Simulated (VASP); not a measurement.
# Settings for NaCl: band structure

NaCl, Fm-3m (no. 225), 2 atoms in the cell. LDA; PAW potentials Cl, Na_pv (LDA set). VASP 6.6.1.

Wanted: band energies at the path's corners within 0.006 eV; smallest gap over path and mesh within 0.003 eV.

What the run is for: bands; Accuracy asked: tight; Route: KPOINTS_OPT.

Band energies at the path's corners: counted from the valence top.

POSCAR:
```
NaCl
1.0
    0.0000000000      2.7940632177      2.7940632177
    2.7940632177      0.0000000000      2.7940632177
    2.7940632177      2.7940632177      0.0000000000
Cl Na
1 1
Direct
    0.5000000000      0.5000000000      0.5000000000
    0.0000000000      0.0000000000      0.0000000000
```

The series start from Plane-wave cutoff (eV): 300; k-point mesh: 6 × 6 × 6; k points a path segment: 12; Electronic threshold (eV): 1e-6; Precision mode (PREC): Accurate; Bands in all (NBANDS): 19. Each series keeps the choices made before it, and each single choice may use up half of a tolerance.

## Plane-wave cutoff (eV)

| Plane-wave cutoff (eV) | Band energies at the path's corners, largest deviation (eV) | Smallest gap over path and mesh (eV) | Time (s) |
|---|---|---|---|
| 210 | 0.0703 | 4.7813 | 9.6 |
| 260 | 0.0321 | 4.7979 | 12 |
| 300 | 0.0074 | 4.8026 | 12 |
| 340 | 0.0024 | 4.8025 | 13 |
| 420 | 0.0009 | 4.8034 | 28 |
| 520 (reference) | 0.0000 | 4.8043 | 38 |

Chosen: 420, the loosest value from which every tighter one stays within half of the tolerance.

## k-point mesh

| k-point mesh | Band energies at the path's corners, largest deviation (eV) | Smallest gap over path and mesh (eV) | Time (s) |
|---|---|---|---|
| 2 × 2 × 2 | 0.1602 | 4.6739 | 22 |
| 3 × 3 × 3 | 0.0195 | 4.7875 | 23 |
| 4 × 4 × 4 | 0.0028 | 4.8011 | 23 |
| 5 × 5 × 5 | 0.0005 | 4.8031 | 25 |
| 6 × 6 × 6 | 0.0001 | 4.8034 | 28 |
| 7 × 7 × 7 | 0.0001 | 4.8034 | 35 |
| 9 × 9 × 9 (reference) | 0.0000 | 4.8034 | 38 |

Chosen: 5 × 5 × 5.

## Electronic threshold (eV)

| Electronic threshold (eV) | Band energies at the path's corners, largest deviation (eV) | Smallest gap over path and mesh (eV) | Time (s) |
|---|---|---|---|
| 0.001 | 0.0014 | 4.8008 | 10 |
| 0.0001 | 0.0013 | 4.8018 | 11 |
| 1e-5 | 0.0001 | 4.8030 | 12 |
| 1e-6 | 0.0000 | 4.8031 | 18 |
| 1e-7 (reference) | 0.0000 | 4.8031 | 15 |

Chosen: 0.0001.

## Precision mode (PREC)

| Precision mode (PREC) | Band energies at the path's corners, largest deviation (eV) | Smallest gap over path and mesh (eV) | Time (s) |
|---|---|---|---|
| SingleN | 0.0003 | 4.8021 | 5.8 |
| Normal | 0.0001 | 4.8018 | 6.3 |
| Accurate (reference) | 0.0000 | 4.8018 | 11 |

Chosen: SingleN.

## Bands in all (NBANDS)

| Bands in all (NBANDS) | Band energies at the path's corners, largest deviation (eV) | Smallest gap over path and mesh (eV) | Time (s) |
|---|---|---|---|
| 9 | 0.2260 | 4.7976 | 3.2 |
| 10 | 0.0042 | 4.7988 | 3.2 |
| 11 | 0.0011 | 4.7991 | 3.4 |
| 13 | 0.0015 | 4.7994 | 3.9 |
| 19 | 0.0008 | 4.8021 | 5.8 |
| 29 (reference) | 0.0000 | 4.8027 | 7.7 |

Chosen: 19.

Also changed on the way: k points a path segment: 5.

## All choices together

| Input | Band energies at the path's corners, largest deviation (eV) | Smallest gap over path and mesh (eV) | Time (s) |
|---|---|---|---|
| the program's defaults (naive) | 0.0297 | 4.7954 | 4.6 |
| chosen settings | 0.0024 | 4.8021 | 5.8 |
| reference settings throughout | 0.0000 | 4.8044 | 160 |

The tolerance is met.

## The input

INCAR:
```
ALGO = Normal
EDIFF = 1E-4
EFERMI = MIDGAP
ENCUT = 420
GGA = CA
GGA_COMPAT = False
ISMEAR = 0
LASPH = True
LCHARG = False
LREAL = False
LWAVE = False
NBANDS = 19
NELM = 120
PREC = SingleN
SIGMA = 0.03
```

KPOINTS:
```
Automatic mesh
0
Gamma
  5 5 5
  0 0 0
```

KPOINTS_OPT:
```
path GXWKGLUWLK,UX
5
line-mode
reciprocal
 0.0000000000  0.0000000000  0.0000000000  G
 0.5000000000  0.0000000000  0.5000000000  X

 0.5000000000  0.0000000000  0.5000000000  X
 0.5000000000  0.2500000000  0.7500000000  W

 0.5000000000  0.2500000000  0.7500000000  W
 0.3750000000  0.3750000000  0.7500000000  K

 0.3750000000  0.3750000000  0.7500000000  K
 0.0000000000  0.0000000000  0.0000000000  G

 0.0000000000  0.0000000000  0.0000000000  G
 0.5000000000  0.5000000000  0.5000000000  L

 0.5000000000  0.5000000000  0.5000000000  L
 0.6250000000  0.2500000000  0.6250000000  U

 0.6250000000  0.2500000000  0.6250000000  U
 0.5000000000  0.2500000000  0.7500000000  W

 0.5000000000  0.2500000000  0.7500000000  W
 0.5000000000  0.5000000000  0.5000000000  L

 0.5000000000  0.5000000000  0.5000000000  L
 0.3750000000  0.3750000000  0.7500000000  K

 0.6250000000  0.2500000000  0.6250000000  U
 0.5000000000  0.0000000000  0.5000000000  X
```

Commands:
```
cat potpaw_LDA.64/Cl/POTCAR potpaw_LDA.64/Na_pv/POTCAR > POTCAR
mpirun -np 1 vasp_std > vasp.out
```

Limits: LDA gaps are mostly well below measured ones.

The chosen input took VASP 6.6.1 5.8 s on 1 core (Intel Xeon Platinum 8488C (Sapphire Rapids)), a shared host.

## An input that fails: fixed density asked without a density file (and a path of k points in place of the mesh)

VASP's message: ERROR: charge density could not be read from file CHGCAR for ICHARG>10.

Changes against the starting input:
```
- NELM = 120
+ NELM = 54
+ ICHARG = 11
```
